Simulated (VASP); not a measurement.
**Shielding tensors and field gradients of Na2Te**

Wanted: the shieldings and field gradients at the nuclei of Na2Te. The cell is of the fluorite type, one of the forms listed for this formula, which need not be the common one. The start is a cell from a database of measured crystal structures.

Calculated with VASP 6.6.1; LDA; plane waves and PAW (Te, Na_pv), in the first sound run; inputs show where later runs differ.

Report form: the programs' logs are mostly left out.

The database entry behind the starting cell differs from later determinations by our own check (0.1 to 0.3 % short, probably kX units), so it need not match the best structure at ambient conditions.

## 1. Set-up

Symmetry: Fm-3m, No. 225, cubic system. The conventional cell has a = 7.314 Å, b = 7.314 Å, c = 7.314 Å, α = 90.00°, β = 90.00°, γ = 90.00°. Te has 8 Na at 3.17 Å nearest. Nearest to Na lie 4 Te at 3.17 Å. Farther neighbours and most contacts between anions are not listed.

As a file:

```
Te Na
1.0
     0.00000    3.65700    3.65700
     3.65700    0.00000    3.65700
     3.65700    3.65700    0.00000
Te Na
1 2
Direct
  0.00000 0.00000 0.00000
  0.75000 0.75000 0.75000
  0.25000 0.25000 0.25000
```

## 2. Ground state

The next steps need an insulator, so the gap is checked first.

INCAR reads:

```
SYSTEM = Na2Te
PREC = Accurate
ENCUT = 400
EDIFF = 1E-07
NELM = 100
ISMEAR = 0
SIGMA = 0.01
LREAL = .FALSE.
ALGO = Normal
GGA = CA
NBANDS = 16
LORBIT = 11
LWAVE = .FALSE.
LCHARG = .FALSE.
KPAR = 2
```

POSCAR reads:

```
Na2Te
1.0
    0.0000000000      3.6570000000      3.6570000000
    3.6570000000      0.0000000000      3.6570000000
    3.6570000000      3.6570000000      0.0000000000
Te Na
1 2
Direct
    0.0000000000      0.0000000000      0.0000000000
    0.7500000000      0.7500000000      0.7500000000
    0.2500000000      0.2500000000      0.2500000000
```

KPOINTS reads:

```
Automatic mesh
0
Gamma
5 5 5
0 0 0
```

Potentials, in the order of the species: Te and Na_pv (PBE family, release 64).

Command:

```console
mpirun -np 2 vasp_std
```

Run time: 6.4 s. Hardware: 2 MPI ranks of Intel Xeon Platinum 8375C at 2.90GHz (Ice Lake), shared host; peak memory 0.3 GiB.

The gap is read on the k-mesh alone, so it is an upper bound where the band edges lie off the mesh. The PAW data sets were made with PBE, though LDA sets exist; this is a small mismatch.

Numbers from this step:

```
free energy (TOTEN)            : -9.493 eV
Fermi energy                   : 0.5506 eV
pressure                       : -1.650 GPa
gap on the k-mesh              : 1.849 eV
least direct gap on the k-mesh : 1.849 eV
```

The cell has a gap of 1.85 eV on this mesh. Spin-orbit coupling is left out, which can shift or reorder these edges.

## 3. Shielding tensors

This step: chemical shifts by linear response (GIPAW), LDA; plane waves and PAW (Te, Na_pv) (VASP 6.6.1).

LCHIMAG computes the induced currents by linear response. It needs tightly converged orbitals and a cutoff well above the default; LEFG adds the field gradients at no cost.

INCAR reads:

```
SYSTEM = Na2Te
PREC = Accurate
ENCUT = 370
EDIFF = 1E-09
NELM = 100
ISMEAR = 0
SIGMA = 0.01
LREAL = .FALSE.
ALGO = Normal
GGA = CA
NBANDS = 16
LWAVE = .FALSE.
LCHARG = .FALSE.
KPAR = 2
LCHIMAG = .TRUE.
LEFG = .TRUE.
DQ = 0.001
ICHIBARE = 1
LNMR_SYM_RED = .TRUE.
```

POSCAR is that of step 2.

KPOINTS reads:

```
Automatic mesh
0
Gamma
10 10 10
0 0 0
```

PAW data sets: Te and Na_pv (LDA family, release 64).

Command:

```console
mpirun -np 2 vasp_std
```

It took 7.1 min on 2 MPI ranks; peak memory 0.67 GiB.

Spin-orbit coupling is left out, which changes shieldings on and beside heavy atoms by much.

Numbers from this step:

```yaml
free_energy_toten: -9.451 eV
fermi_energy: 0.5675 eV
pressure: -1.699 GPa
```

Valence and core; the G = 0 term is that of a spherical sample. NMR shielding, by row:

```
atom  isotropic shielding (ppm)  span (ppm)  skew  isotropic shielding without the G = 0 term (ppm)
 Te1                       4292           0     -                                              4282
 Na2                      496.8           0     -                                             487.5
 Na3                      496.8           0     -                                             487.5
```

Ordered as |Vzz| ≥ |Vxx| ≥ |Vyy|, the program's way. Electric field gradients, by row:

```
atom  Vxx (V/Å²)  Vyy (V/Å²)  Vzz (V/Å²)  asymmetry
 Te1           0           0      -0.001          -
 Na2      -0.002      -0.002       0.004          -
 Na3      -0.002      -0.002       0.004          -
```

## 4. Summary of results

```
Te, isotropic shielding : 4291.7 ppm
Na, isotropic shielding : 496.8 ppm
```

At LDA the isotropic shieldings are Te 4291.7 ppm; Na 496.8 ppm. In the first shielding run all tensors are isotropic to 0.5 ppm, as the cubic site symmetry asks. In the undistorted cell the field gradients vanish by symmetry; what its table shows is numerical noise. Shifts were not obtained, since a shift is the shielding of a reference compound, computed alike, less these values. The G = 0 term is the part set by the sample's shape, taken here for a sphere. Spin-orbit effects on the shifts of and near heavy atoms are left out. No finer mesh was run, so convergence in it isn't shown. VASP's guide advises NLSPLINE for shieldings, which this input doesn't set; the effect wasn't tested. The cell is of the fluorite type, one of the forms listed for this formula, which need not be the common one.

[Lines on the potential files, build, host, timing and source positions are cut from VASP's logs without a mark.]

[Logs are printed without paths, hosts, clocks, repeated set-up lines and the standing remarks that a program may print on its own settings, such as how far it seeks lower states.]

[Hosts, paths, dates, database ids (printed as entryN), source tags and the programs' standing remarks are cut or masked in the printed files.]
